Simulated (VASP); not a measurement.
# MgPd (Pm-3m) in VASP: further runs, part 2 of 2

VASP 6.6.1. Earlier steps stand in the parts before.

## (3) Single point, r2SCAN (14.27 Å³/atom)

This run uses another cell than the first one, of 14.27 Å³/atom.

File POSCAR:

```
MgPd
1.0
    3.0556952951      0.0000000000      0.0000000000
    0.0000000000      3.0556952951      0.0000000000
    0.0000000000      0.0000000000      3.0556952951
Mg Pd
1 1
Direct
    0.0000000000      0.0000000000      0.0000000000
    0.5000000000      0.5000000000      0.5000000000
```

File INCAR.step1:

```
SYSTEM = MgPd
PREC     = Accurate       ! precision mode
ENCUT    = 520            ! plane-wave cutoff, eV
ISMEAR   = 0              ! smearing method
SIGMA    = 0.1            ! smearing width, eV
LREAL    = .False.        ! projectors in reciprocal space
LASPH    = .True.         ! aspherical terms in the spheres
NELM     = 60             ! most SCF steps
NBANDS   = 13             ! bands
GGA      = PE             ! functional
ALGO     = Normal         ! electronic algorithm
EDIFF    = 1E-4           ! SCF threshold, eV
LWAVE    = .True.         ! write WAVECAR
LCHARG   = .False.        ! write CHGCAR
```

File INCAR.step2:

```
SYSTEM = MgPd
PREC     = Accurate       ! precision mode
ENCUT    = 520            ! plane-wave cutoff, eV
EDIFF    = 1E-6           ! SCF threshold, eV
ISMEAR   = 0              ! smearing method
SIGMA    = 0.1            ! smearing width, eV
LREAL    = .False.        ! projectors in reciprocal space
LASPH    = .True.         ! aspherical terms in the spheres
NELM     = 60             ! most SCF steps
ALGO     = Normal         ! electronic algorithm
ISIF     = 2              ! what is computed and relaxed
LWAVE    = .False.        ! write WAVECAR
LCHARG   = .False.        ! write CHGCAR
METAGGA  = R2SCAN         ! meta-GGA
LMIXTAU  = .True.       
NBANDS   = 13             ! bands
ISTART   = 1
```

File KPOINTS:

```
regular mesh
0
Gamma
  14 14 14
  0 0 0
```

Potentials or basis: VASP PAW PBE potentials, release 64 (Mg, Pd).

Command:

```console
> cat potpaw_PBE.64/Mg/POTCAR potpaw_PBE.64/Pd/POTCAR > POTCAR
> cp INCAR.step1 INCAR
> mpirun -np 1 vasp_std > vasp.out
> cp INCAR.step2 INCAR
> mpirun -np 1 vasp_std > vasp.out
```

OUTCAR:

```text
SYSTEM = MgPd
   PREC = Accurate
   ENCUT = 520
   EDIFF = 1E-6
   ISMEAR = 0
   LREAL = .False.
   LASPH = .True.
   NELM = 60
   ISIF = 2
   METAGGA = R2SCAN
   ISTART = 1

 ion  position               nearest neighbor table
   1  0.000  0.000  0.000-   2 2.65   2 2.65   2 2.65   2 2.65   2 2.65   2 2.65   2 2.65   2 2.65

   2  0.500  0.500  0.500-   1 2.65   1 2.65   1 2.65   1 2.65   1 2.65   1 2.65   1 2.65   1 2.65

  LATTYP: Found a simple cubic cell.
 ALAT       =     3.0556952951

  Lattice vectors:

 A1 = (   3.0556952951,   0.0000000000,   0.0000000000)
 A2 = (   0.0000000000,   3.0556952951,   0.0000000000)
 A3 = (   0.0000000000,   0.0000000000,   3.0556952951)

Analysis of symmetry for initial positions (statically):
=====================================================================
 Subroutine PRICEL returns:
 Original cell was already a primitive cell.

 Routine SETGRP: Setting up the symmetry group for a
 simple cubic supercell.

 Subroutine GETGRP returns: Found 48 space group operations
 (whereof 48 operations were pure point group operations)
 out of a pool of 48 trial point group operations.

The static configuration has the point symmetry O_h .

Analysis of symmetry for dynamics (positions and initial velocities):
[... 168 lines left out ...]
  band No.  band energies     occupation
      1      -0.7569      2.00000
      2       3.0131      2.00000
      3       3.0131      2.00000
      4       5.4437      2.00000
      5       5.4437      2.00000
      6       5.4437      2.00000
      7      15.8772      0.00000
      8      15.8772      0.00000
      9      15.8772      0.00000
     10      18.6179      0.00000
     11      18.6179      0.00000
     12      25.1899      0.00000
     13      28.9663      0.00000
[... 354 lines left out ...]
  band No.  band energies     occupation
      1       1.9290      2.00000
      2       3.3474      2.00000
      3       3.9729      2.00000
      4       4.7209      2.00000
      5       4.9367      2.00000
      6       5.1541      2.00000
      7       9.4654      0.00000
      8      14.2927      0.00000
      9      17.5193      0.00000
     10      19.7424      0.00000
     11      22.0321      0.00000
     12      24.5522      0.00000
     13      25.1302      0.00000

 [... further k-points ...]
[... 5 lines left out ...]
  --------------------------------------------------------------------------------------
  -------------------------------------------------------------------------------------
  Total        2.1432031      2.1432031      2.1432031      0.0000000     -0.0000000     -0.0000000
  in kB      120.3493564    120.3493564    120.3493564      0.0000000     -0.0000000     -0.0000000
  external PRESSURE =     120.3493564 kB  Pullay stress =       0.0000000 kB

 VOLUME and BASIS-vectors are now :
 -----------------------------------------------------------------------------
  energy-cutoff  :      520.00
  volume of cell :       28.53
      direct lattice vectors                 reciprocal lattice vectors
     3.055695295  0.000000000  0.000000000     0.327257761  0.000000000  0.000000000
     0.000000000  3.055695295  0.000000000     0.000000000  0.327257761  0.000000000
     0.000000000  0.000000000  3.055695295     0.000000000  0.000000000  0.327257761

 POSITION                                       TOTAL-FORCE (eV/Angst)
 -----------------------------------------------------------------------------------
      0.00000      0.00000      0.00000         0.000000      0.000000      0.000000
      1.52785      1.52785      1.52785         0.000000      0.000000      0.000000
 -----------------------------------------------------------------------------------
    total drift:                                0.000000     -0.000000     -0.000000

  FREE ENERGIE OF THE ION-ELECTRON SYSTEM (eV)
  ---------------------------------------------------
  free  energy   TOTEN  =       -28.4722002573 eV

  energy  without entropy=      -28.4704353259  energy(sigma->0) =      -28.47131779
```

OUTCAR.step1:

```text
SYSTEM = MgPd
   PREC = Accurate
   ENCUT = 520
   ISMEAR = 0
   LREAL = .False.
   LASPH = .True.
[... 607 lines left out ...]
      0.00000      0.00000      0.00000         0.000000      0.000000      0.000000
      1.52785      1.52785      1.52785         0.000000      0.000000      0.000000
 -----------------------------------------------------------------------------------
    total drift:                                0.000000     -0.000000     -0.000000

  FREE ENERGIE OF THE ION-ELECTRON SYSTEM (eV)
  ---------------------------------------------------
  free  energy   TOTEN  =        -8.0171187962 eV

  energy  without entropy=       -8.0150615327  energy(sigma->0) =       -8.01609016
```

OSZICAR.step1:

```text
N       E                     dE             d eps       ncg     rms          rms(c)
DAV:   1     0.456062980552E+02    0.45606E+02   -0.60287E+03  3384   0.834E+02
DAV:   2    -0.739345834148E+01   -0.53000E+02   -0.49357E+02  3625   0.166E+02
DAV:   3    -0.830516392882E+01   -0.91171E+00   -0.91043E+00  3760   0.224E+01
DAV:   4    -0.830954058481E+01   -0.43767E-02   -0.43764E-02  3645   0.168E+00
DAV:   5    -0.830960467309E+01   -0.64088E-04   -0.64088E-04  3815   0.211E-01    0.529E+00
DAV:   6    -0.807924680955E+01    0.23036E+00   -0.20170E+00  3500   0.106E+01    0.144E+00
DAV:   7    -0.803247907091E+01    0.46768E-01   -0.17519E-01  3470   0.328E+00    0.106E+00
DAV:   8    -0.801725158141E+01    0.15227E-01   -0.72009E-03  3580   0.692E-01    0.815E-02
DAV:   9    -0.801712503749E+01    0.12654E-03   -0.56681E-04  3685   0.186E-01    0.518E-02
DAV:  10    -0.801711879617E+01    0.62413E-05   -0.13481E-05  1815   0.277E-02
   1 F= -.80171188E+01 E0= -.80160902E+01  d E =-.205726E-02
```

Run time: 33 s. Hardware: 1 thread of Intel Xeon 6975P-C (Granite Rapids), shared host; peak memory 0.18 GiB.

Results:

```yaml
Free_energy: -28.4722 eV
Pressure: 12.0 GPa
Band_gap_on_the_k_mesh: zero (bands 6 and 7 overlap by 4.06 eV)
```

Caveat: the cell stands under pressure; the PAW data sets were made with another functional, which shifts forces and pressure a little.
